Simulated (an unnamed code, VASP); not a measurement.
# Cross-check of WS2F2 between VASP and the unnamed code

One calculation is typed for both programs; each brings its own data sets. How far apart do they land? The cell is taken from a series of runs on this material, whose earlier steps may have relaxed, scaled, displaced or heated it; both programs get it as it stands.

Calculated with the unnamed code; plane waves, with VASP 6.6.1 beside it; PBE.

## Step 1: The structure

The cell holds 5 atoms: 1 W, 2 S and 2 F. Its edges and angles: a = 5.992 Å, b = 5.992 Å, c = 18.150 Å, α = 90.0°, β = 90.0°, γ = 96.5°. Vacuum lies along c.

As a file:

```cif
data_structure
_symmetry_space_group_name_H-M 'P 1'
_symmetry_Int_Tables_number 1
_cell_length_a 5.9917
_cell_length_b 5.9917
_cell_length_c 18.1500
_cell_angle_alpha 90.000
_cell_angle_beta 90.000
_cell_angle_gamma 96.508
_cell_volume 647.40
loop_
_atom_site_label
_atom_site_type_symbol
_atom_site_fract_x
_atom_site_fract_y
_atom_site_fract_z
_atom_site_occupancy
W1 W 0.04298 0.95702 0.50000 1
S2 S 0.39838 0.03253 0.50000 1
S3 S 0.96747 0.60162 0.50000 1
F4 F 0.93408 0.06592 0.41327 1
F5 F 0.93408 0.06592 0.58673 1
```

## Step 2: unnamed code: single point, PBE

The unnamed code runs on its default PAW (the set named soft_2) files.

With cell and atoms fixed, the geometry can't cause a difference; cores, projectors, grids and the points listed under the comparison can.

Contents of input.yaml:

```yaml
crystal:
  lattice:
    - [5.9827728093, -0.3275415933, 0.0]
    - [-0.3526501078, 5.981345324, 0.0]
    - [0.0, 0.0, 18.15]
  atoms:
    - { symbol: W, position: [0.0429765554, -0.0429765554, 0.5] }
    - { symbol: S, position: [0.3983842514, 0.0325300163, 0.5] }
    - { symbol: S, position: [0.9674699837, 0.6016157486, 0.5] }
    - { symbol: F, position: [0.9340823197, 0.0659176803, 0.4132676344] }
    - { symbol: F, position: [0.9340823197, 0.0659176803, 0.5867323656] }
kpoints:
  mp_grid: { grid: [5, 5, 1] }
  band_path:
    path:
      - [0.0, 0.0, 0.0]
      - [-0.44909953, -0.44909953, 0.0]
      - [0.44909953, -0.55090047, 0.0]
      - [0.5, -0.5, 0.0]
      - [0.0, 0.0, 0.0]
    npoints: 15
scf:
  occupations: { method: fermi_dirac, width: 0.05 }
  n_extra_bands: 9
hamiltonian:
  xc: pbe
  pseudopotentials: { kind: paw }
output:
  forces: true
  stress: true
  populations: true
  write_bands: true
```

On the command line:

```bash
$ dft run input.yaml --threads 4 --pin off --max-ram 8192MiB --backend cpu --events-out ev --progress --plain --runs-dir out
```

Numbers of over 12 decimals in the logs are rounded to 6 here.

The program printed:

```text
scf.n_extra_bands = 9 over 20 filled bands (N_el = 40.0): the run solves 29 bands
Engine: dft, x86_64-unknown-linux-gnu
Pseudopotentials: kind: paw
Pseudopotential: W, paw, valence charge 14, recommended cutoff 420 eV (normal), W.paw
Pseudopotential: S, paw, valence charge 6, recommended cutoff 420 eV (normal), S.paw
Pseudopotential: F, paw, valence charge 7, recommended cutoff 420 eV (normal), F.paw
Functional definition: PBE
  parameter kappa = 0.804
  parameter beta = 0.066725
  exchange = pbe_x(kappa = kappa, mu = beta*pi^2/3)
  correlation = pbe_c(beta = beta)
Crystal: 5 atoms, lattice volume = 647.402 Å³
Basis set: ecut = 420 eV, 12595 PW (Γ), exchange–correlation on 90×90×250 points (8 copies of the dense FFT grid, shifted against one another)
Bands: 29, of which v1, the nominal top of the filled ones, is band 20 counted from 1 (19 counted from 0)
Symmetry: 4 space group operations
Space group: Amm2 (ITA 38), of the structure as read, at distance tolerance 8.7e-5 Å
k-points: 9 of 25 (time reversal used)
Non-local potential: W, projectors of the file, l = 0: 3, l = 1: 2, l = 2: 2, l = 3: 1
Non-local potential: S, projectors of the file, l = 0: 2, l = 1: 2, l = 2: 2
Non-local potential: F, projectors of the file, l = 0: 2, l = 1: 2, l = 2: 1
PAW form: soft (Blöchl's): semilocal exchange-correlation on the pseudo side does not see the compensation charge
PAW one-centre angular grid: W, 590 points (default); XC on 64 Gauss nodes
PAW one-centre angular grid: S, 110 points (default); XC on 64 Gauss nodes
PAW one-centre angular grid: F, 110 points (default); XC on 64 Gauss nodes
Initial density: superposition of atomic densities (neutral atoms: chi_scale 0, normalization atom), corrected by the library's trained network
Initial wavefunctions: pseudopotential atomic-orbital guess
Functional: x = pbe(κ = 0.804, μ = 0.219515), c = pbe(β = 0.066725)
SCF iter   1: F=—  HF=-13806.953182 eV  |F-HF|=—  |Δ(HF+E_count)|=         —  Δρ=1.82e-3  dr2=2.38e-2  ethr=1.77e-3  ⟨swp⟩=7.1  Hψ=1371  notcnv=0  defer=1
preconditioner: auto → Resta (q_TF=auto, 1.715 Å⁻¹)  ε∞=1.7  [insulator: Δε(μ)=2.282 eV  Ē_g=9.507 eV  σ=0.050 eV  W_gap=1.00  n_scr=52 (ndim 8)  ℏωp=7.7 eV  f_vac=0.766  D(μ)=0.00/eV (n_scr^D=0)  ε∞_Penn≈1.7  vacuum switching on, ρ_ref=6.6e-3 e/Å³]
SCF iter   2: F=—  HF=-13806.954102 eV  |F-HF|=—  |Δ(HF+E_count)|=   9.20e-4  Δρ=1.12e-3  dr2=1.45e-2  ethr=5.95e-5  ⟨swp⟩=2.6  Hψ=514  notcnv=0  defer=35
SCF iter   3: F=—  HF=-13806.953970 eV  |F-HF|=—  |Δ(HF+E_count)|=   1.32e-4  Δρ=7.43e-4  dr2=6.28e-3  ethr=3.62e-5  ⟨swp⟩=2.0  Hψ=326  notcnv=0  defer=35
SCF iter   4: F=—  HF=-13806.954292 eV  |F-HF|=—  |Δ(HF+E_count)|=   3.21e-4  Δρ=3.20e-4  dr2=8.36e-4  ethr=1.57e-5  ⟨swp⟩=1.1  Hψ=227  notcnv=0  defer=35
SCF iter   5: F=—  HF=-13806.954611 eV  |F-HF|=—  |Δ(HF+E_count)|=   3.19e-4  Δρ=1.15e-4  dr2=7.37e-5  ethr=2.09e-6  ⟨swp⟩=2.3  Hψ=348  notcnv=0  defer=35
SCF iter   6: F=—  HF=-13806.954324 eV  |F-HF|=—  |Δ(HF+E_count)|=   2.87e-4  Δρ=3.00e-5  dr2=5.39e-6  ethr=1.84e-7  ⟨swp⟩=2.0  Hψ=328  notcnv=0  defer=35
SCF iter   7: F=—  HF=-13806.954328 eV  |F-HF|=—  |Δ(HF+E_count)|=   4.63e-6  Δρ=7.67e-6  dr2=4.82e-7  ethr=1.35e-8  ⟨swp⟩=2.0  Hψ=352  notcnv=0  defer=35
SCF iter   8: F=-13806.954329 eV  HF=-13806.954329 eV  |F-HF|=7.11e-8  |Δ(HF+E_count)|=   2.42e-7  Δρ=1.86e-6  dr2=2.78e-8  ethr=2.50e-10  ⟨swp⟩=14.1  Hψ=1421  notcnv=0
SCF 1 converged in 8 iterations: F = -13806.954329 eV  dr2 = 2.78e-8
  greatest PAW one-centre occupation: 1.000 electrons in one spin orbital (limit 2), on the W atom at site 0 (counted from 0), in its partial waves of l = 0
NSCF: frozen V_eff on 61 k-points
SCF converged after 8 iterations
Free energy (F): -13806.954329 eV
Harris-Foulkes:  -13806.954329 eV  (|F-HF|=7.11e-8)
Internal energy: -13806.954329 eV  (E = F + TS)
E sigma→0 (E₀):  -13806.954329 eV
Fermi energy:    -3.848130 eV
--- Per-component energies (eV) ---
  E_band       = -804.832985
  E_kinetic    = 1065.590948
  E_local      = -12602.065178  (includes V_loc(G=0)·N_el)
  E_nonlocal   = 204.570021
  E_hartree    = 5701.006031
  E_xc         = -614.460541
  E_vxc        = -609.307849  (∫ρ·V_xc dr)
  E_paw        = -10163.165010  (= ΣΔE_a)
  E_vpaw       = -265.629761  (= ΣTr[D̂ρ^β])
  E_aug_tail   = 0.004075  (compensation charges beyond the density's cutoff)
  E_ewald      = 2601.565325
  E_smearing   = -0.000000  (= −TS)
  E_closure    = -0.000000  (closes the sum)
  Σ components = -13806.954329   (vs F -13806.954329, Δ=0.00e0)
--- Forces (eV/Å), atoms counted from 1 ---
  atom   1  W     -0.00354643     0.00353158     0.00000000
  atom   2  S      0.00878063     0.00506506     0.00000000
  atom   3  S     -0.00502816    -0.00880181     0.00000000
  atom   4  F     -0.00015909     0.00015843    -0.00552827
  atom   5  F     -0.00015909     0.00015843     0.00552827
  max |Σ_I F_I| component: 1.12e-4 eV/Å
--- Stress (GPa, compression-positive) ---
        0.017022      -0.004514       0.000000
       -0.004514       0.016984       0.000000
        0.000000       0.000000       0.003981
  P = ⅓ Tr σ = 0.0127 GPa (0.127 kbar)
--- Band table (eV; the first three rows and the last of 9) ---
  k-point 0: bands = [... 16 lower, -7.0177, -6.3009, -6.2117, -5.4613, -2.4793, -2.2482, -1.3605, -1.3545, ... 5 higher]
  k-point 1: bands = [... 16 lower, -6.9783, -6.2921, -6.1817, -5.3985, -2.4999, -2.2889, -1.4041, -1.3189, ... 5 higher]
  k-point 2: bands = [... 16 lower, -6.9363, -6.2839, -6.1263, -5.3195, -2.4818, -2.3509, -1.5083, -1.2556, ... 5 higher]
  k-point 8: bands = [... 16 lower, -7.0551, -6.2096, -6.1056, -5.0095, -2.6795, -2.3605, -1.2634, -1.0436, ... 5 higher]
--- Löwdin populations: 5 sites ---
  site symbol       q [e]
     0      W     12.6177
     1      S      6.2098
     2      S      6.2098
     3      F      7.3649
     4      F      7.3649
  spilling = 0.005822 (of n_electrons = 40.000000)
```

Run time: 6.4 s. Hardware: 4 threads of Intel Xeon 6975P-C (Granite Rapids), shared host; peak memory 1.3 GiB.

## Step 3: VASP: single point, PBE

The same cell, functional, mesh and smearing now go to VASP, with its own data sets.

Lines of VASP's logs that name or quote its potential files are left out.

Contents of INCAR:

```
SYSTEM = WS2F2
PREC = Accurate
ENCUT = 600
EDIFF = 1E-06
NELM = 120
ISMEAR = -1
SIGMA = 0.05
LREAL = .FALSE.
ALGO = Normal
GGA = PE
NBANDS = 22
LASPH = .TRUE.
LORBIT = 11
LWAVE = .FALSE.
LCHARG = .FALSE.
ISIF = 2
GGA_COMPAT = .FALSE.
EFERMI = MIDGAP
KPAR = 2
```

Contents of POSCAR:

```
WS2F2
1.0
    5.9827728093     -0.3275415933      0.0000000000
   -0.3526501078      5.9813453240      0.0000000000
    0.0000000000      0.0000000000     18.1500000000
W S F
1 2 2
Direct
    0.0429765554      0.9570234446      0.5000000000
    0.3983842514      0.0325300163      0.5000000000
    0.9674699837      0.6016157486      0.5000000000
    0.9340823197      0.0659176803      0.4132676344
    0.9340823197      0.0659176803      0.5867323656
```

Contents of KPOINTS:

```
Automatic mesh
0
Gamma
5 5 1
0 0 0
```

The projector-augmented-wave data sets are W, S and F (PBE family, release 64).

On the command line:

```bash
$ mpirun -np 2 vasp_std
```

The program printed:

```text
[banner, memory and clock lines left out]
running    2 mpi-ranks, on    1 nodes
 distrk:  each k-point on    1 cores,    2 groups
 distr:  one band on    1 cores,    1 groups

 POSCAR found type information on POSCAR W S F
 POSCAR found :  3 types and       5 ions
 LDA part: xc-table for (Slater+PW92), standard interpolation
 POSCAR, INCAR and KPOINTS ok, starting setup
 FFT: planning ... GRIDC
 FFT: planning ... GRID_SOFT
 FFT: planning ... GRID
 WAVECAR not read
 entering main loop
       N       E                     dE             d eps       ncg     rms          rms(c)
DAV:   1     0.286080572000E+03    0.28608E+03   -0.10767E+04   452   0.111E+03
DAV:   2     0.280880926601E+02   -0.25799E+03   -0.24495E+03   616   0.211E+02
DAV:   3    -0.343332482679E+02   -0.62421E+02   -0.62016E+02   504   0.122E+02
DAV:   4    -0.365811009770E+02   -0.22479E+01   -0.22124E+01   504   0.263E+01
DAV:   5    -0.366248271863E+02   -0.43726E-01   -0.43568E-01   462   0.383E+00    0.377E+01
DAV:   6    -0.322666749914E+02    0.43582E+01   -0.16171E+01   542   0.294E+01    0.133E+01
DAV:   7    -0.319994865792E+02    0.26719E+00   -0.42535E+00   582   0.200E+01    0.130E+01
DAV:   8    -0.315108078101E+02    0.48868E+00   -0.62973E-01   522   0.722E+00    0.120E+00
DAV:   9    -0.315086998242E+02    0.21080E-02   -0.89366E-02   426   0.219E+00    0.720E-01
DAV:  10    -0.315090179713E+02   -0.31815E-03   -0.36864E-03   480   0.482E-01    0.671E-01
DAV:  11    -0.315095662534E+02   -0.54828E-03   -0.23043E-03   426   0.322E-01    0.368E-01
DAV:  12    -0.315094929658E+02    0.73288E-04   -0.77327E-04   474   0.203E-01    0.117E-01
DAV:  13    -0.315094944907E+02   -0.15249E-05   -0.50793E-05   474   0.380E-02    0.121E-01
DAV:  14    -0.315095036551E+02   -0.91644E-05   -0.20897E-06   378   0.726E-03    0.122E-01
DAV:  15    -0.315096542837E+02   -0.15063E-03   -0.95377E-05   432   0.534E-02    0.114E-01
DAV:  16    -0.315096776607E+02   -0.23377E-04   -0.16693E-05   480   0.260E-02    0.922E-02
DAV:  17    -0.315096713275E+02    0.63332E-05   -0.27968E-06   402   0.898E-03    0.764E-02
DAV:  18    -0.315096638975E+02    0.74300E-05   -0.15055E-05   432   0.195E-02    0.506E-02
DAV:  19    -0.315096654271E+02   -0.15296E-05   -0.44394E-06   474   0.107E-02    0.465E-02
DAV:  20    -0.315096617934E+02    0.36337E-05   -0.89844E-06   480   0.142E-02    0.210E-02
DAV:  21    -0.315096694551E+02   -0.76617E-05   -0.10359E-05   426   0.149E-02    0.158E-03
DAV:  22    -0.315096736152E+02   -0.41601E-05   -0.18712E-06   360   0.709E-03    0.651E-03
DAV:  23    -0.315096742780E+02   -0.66272E-06   -0.27372E-07   336   0.343E-03
   1 F= -.31509674E+02 E0= -.31509674E+02  d E =-.799907E-10
```

OUTCAR, selected parts (step 3):

```text
ion  position               nearest neighbor table
   1  0.043  0.957  0.500-   4 1.85   5 1.85   2 2.13   3 2.13
   2  0.398  0.033  0.500-   1 2.13
   3  0.967  0.602  0.500-   1 2.13
   4  0.934  0.066  0.413-   1 1.85
   5  0.934  0.066  0.587-   1 1.85

  LATTYP: Found a base centered orthorhombic cell.
 ALAT       =     7.9789584696
 B/A-ratio  =     1.1205594002
 C/A-ratio  =     2.2747329829

 Subroutine GETGRP returns: Found  4 space group operations
 (whereof  4 operations were pure point group operations)

The static configuration has the point symmetry C_2v.

 Found      9 irreducible k-points:

   k-points           NKPTS =      9   k-points in BZ     NKDIM =      9   number of bands    NBANDS=     22

   dimension x,y,z NGX =    48 NGY =   48 NGZ =  150
   dimension x,y,z NGXF=    96 NGYF=   96 NGZF=  300

   ENCUT  =  600.0 eV  44.10 Ry    6.64 a.u.  11.97 11.97 36.25*2*pi/ulx,y,z

   NELECT =      32.0000    total number of electrons

 k-points in reciprocal lattice and weights: Automatic mesh
   0.00000000  0.00000000  0.00000000       0.040
   0.20000000 -0.00000000  0.00000000       0.160
   0.40000000  0.00000000  0.00000000       0.160
   0.20000000  0.20000000  0.00000000       0.080
   0.40000000  0.20000000  0.00000000       0.160
  -0.40000000  0.20000000  0.00000000       0.160
  -0.20000000  0.20000000  0.00000000       0.080
   0.40000000  0.40000000  0.00000000       0.080
  -0.40000000  0.40000000  0.00000000       0.080

 average (electrostatic) potential at core
       1 -51.9750       2 -95.7356       3 -95.7356       4 -85.5659       5 -85.5659

 E-fermi :  -4.4026

 k-point     1 :       0.0000    0.0000    0.0000
  band No.  band energies     occupation
    ...
     12      -7.8734      2.00000
     13      -7.5669      2.00000
     14      -6.8374      2.00000
     15      -6.7529      2.00000
     16      -5.9986      2.00000
     17      -3.0584      0.00000
     18      -2.8235      0.00000
     19      -1.9491      0.00000
     20      -1.9191      0.00000
     21      -1.8112      0.00000
    ...

 k-point     2 :       0.2000   -0.0000    0.0000
  band No.  band energies     occupation
    ...
     12      -7.9282      2.00000
     13      -7.5291      2.00000
     14      -6.8284      2.00000
     15      -6.7225      2.00000
     16      -5.9367      2.00000
     17      -3.0778      0.00000
     18      -2.8640      0.00000
     19      -1.9650      0.00000
     20      -1.9084      0.00000
     21      -1.6889      0.00000
    ...

 k-point     3 :       0.4000    0.0000    0.0000
  band No.  band energies     occupation
    ...
     12      -7.9692      2.00000
     13      -7.4879      2.00000
     14      -6.8201      2.00000
     15      -6.6662      2.00000
     16      -5.8585      2.00000
     17      -3.0604      0.00000
     18      -2.9261      0.00000
     19      -2.0648      0.00000
     20      -1.8464      0.00000
     21      -1.5325      0.00000
    ...

  Total        0.1603482      0.1583914      0.9035770     -0.2331040      0.0000000      0.0000000
  in kB        0.3968266      0.3919839      2.2361545     -0.5768811      0.0000000      0.0000000
  external PRESSURE =       1.0083217 kB  Pullay stress =       0.0000000 kB

  energy-cutoff  :      600.00
  volume of cell :      647.40
      direct lattice vectors                 reciprocal lattice vectors
     5.982772809 -0.327541593  0.000000000     0.167687844  0.009886595  0.000000000
    -0.352650108  5.981345324  0.000000000     0.009182674  0.167727863  0.000000000
     0.000000000  0.000000000 18.150000000     0.000000000  0.000000000  0.055096419

 POSITION                                       TOTAL-FORCE (eV/Angst)
 -----------------------------------------------------------------------------------
     -0.08038      5.71021      9.07500         0.258744     -0.257660      0.000000
      2.37197      0.06409      9.07500         0.007772     -0.007726      0.000000
      5.57599      3.28158      9.07500         0.007759     -0.007739      0.000000
      5.56516      0.08833      7.50081        -0.137137      0.136563     -0.324811
      5.56516      0.08833     10.64919        -0.137137      0.136563      0.324811
 -----------------------------------------------------------------------------------
    total drift:                               -0.001221      0.001216      0.000000

  FREE ENERGIE OF THE ION-ELECTRON SYSTEM (eV)
  ---------------------------------------------------
  free  energy   TOTEN  =       -31.5096742780 eV

  energy  without entropy=      -31.5096742779  energy(sigma->0) =      -31.50967428

 total charge
# of ion       s       p       d       tot
------------------------------------------
    1        0.722   0.778   4.259   5.759
    2        1.366   2.351   0.000   3.716
    3        1.366   2.351   0.000   3.716
    4        1.743   4.313   0.000   6.056
    5        1.743   4.313   0.000   6.056
--------------------------------------------------
tot          6.939  14.106   4.259  25.305

[... 3 further parts left out ...]
```

This run has no spin polarisation, so a moment on W, if there is one, isn't seen.

## Step 4: Comparison

Known differences besides the potentials themselves: the data sets hold 40 valence electrons in the unnamed code (on its default PAW (the set named soft_2) files) and 32 in VASP; the cutoff is 420 eV in the unnamed code and 600 eV in VASP. Total energies have different zeros and are not compared.

The two programs side by side:

| quantity | unnamed code | VASP | difference |
| --- | --- | --- | --- |
| pressure (GPa) | 0.01 | 0.10 | -0.09 |
| gap on the k mesh (eV) | 2.330 | 2.293 | +0.037 |

Forces (eV/Å; atoms numbered as in POSCAR):

| atom | unnamed code x, y, z | VASP x, y, z |
| --- | --- | --- |
| W1 | -0.004, 0.004, 0.000 | 0.259, -0.258, 0.000 |
| S2 | 0.009, 0.005, 0.000 | 0.008, -0.008, 0.000 |
| S3 | -0.005, -0.009, 0.000 | 0.008, -0.008, 0.000 |
| F4 | 0.000, 0.000, -0.006 | -0.137, 0.137, -0.325 |
| F5 | 0.000, 0.000, 0.006 | -0.137, 0.137, 0.325 |

The forces differ by 167 meV/Å r.m.s., where the r.m.s. force is 0.004 eV/Å in the unnamed code and 0.167 eV/Å in VASP: the atoms lie near their places of rest in the unnamed code, so a percentage would say little (all taken over all components). A gap on the mesh is an upper bound, since the band edges may lie between its points; neither run holds spin-orbit coupling, which can move the band edges of a compound of W. Where the cell holds vacuum, a pressure given here is an average over it and none of the material.

## Step 5: Other set-ups

Further runs change the set-up of one program: the unnamed code's method, potentials or start, or VASP's data sets, cutoff or form of LDA. The table gives the unnamed code less VASP for each quantity, since a change that brings one quantity closer may part another.

| run | r.m.s. force difference (meV/Å) | pressure (GPa) | gap on the k mesh (eV) |
| --- | --- | --- | --- |
| as above | 167 | -0.088 | 0.037 |
| VASP with the data sets W_sv, S and F | 206 | -0.10 | -7.3e-4 |

## Step 6: Summary of results

```yaml
r_m_s_force_difference_single_point_pbe: 167 meV/Å
```

**Reading.** The r.m.s. force difference is 167 meV/Å (single point, PBE), beyond the 12 meV/Å picked in this series as the mark of a large difference. The data sets hold unlike numbers of valence electrons (40 in the unnamed code and 32 in VASP), so part of the differences may come from the potentials. Single point, PBE, VASP with the data sets W_sv, S and F: the difference in gap on the k mesh goes from 0.037 to -7.3e-4 eV. Such differences can come from data sets, numerical settings and the points named under the comparisons, not from the functional's error against experiment.

[Lines on the potential files, build, host, timing and source positions are cut from VASP's logs without a mark.]

[Logs are printed without paths, hosts, clocks, repeated set-up lines and the standing remarks that a program may print on its own settings, such as how far it seeks lower states.]

[Hosts, paths, dates, database ids (printed as entryN), source tags and the programs' standing remarks are cut or masked in the printed files.]

[VASP runs that did not converge can be left out without a line of their own.]
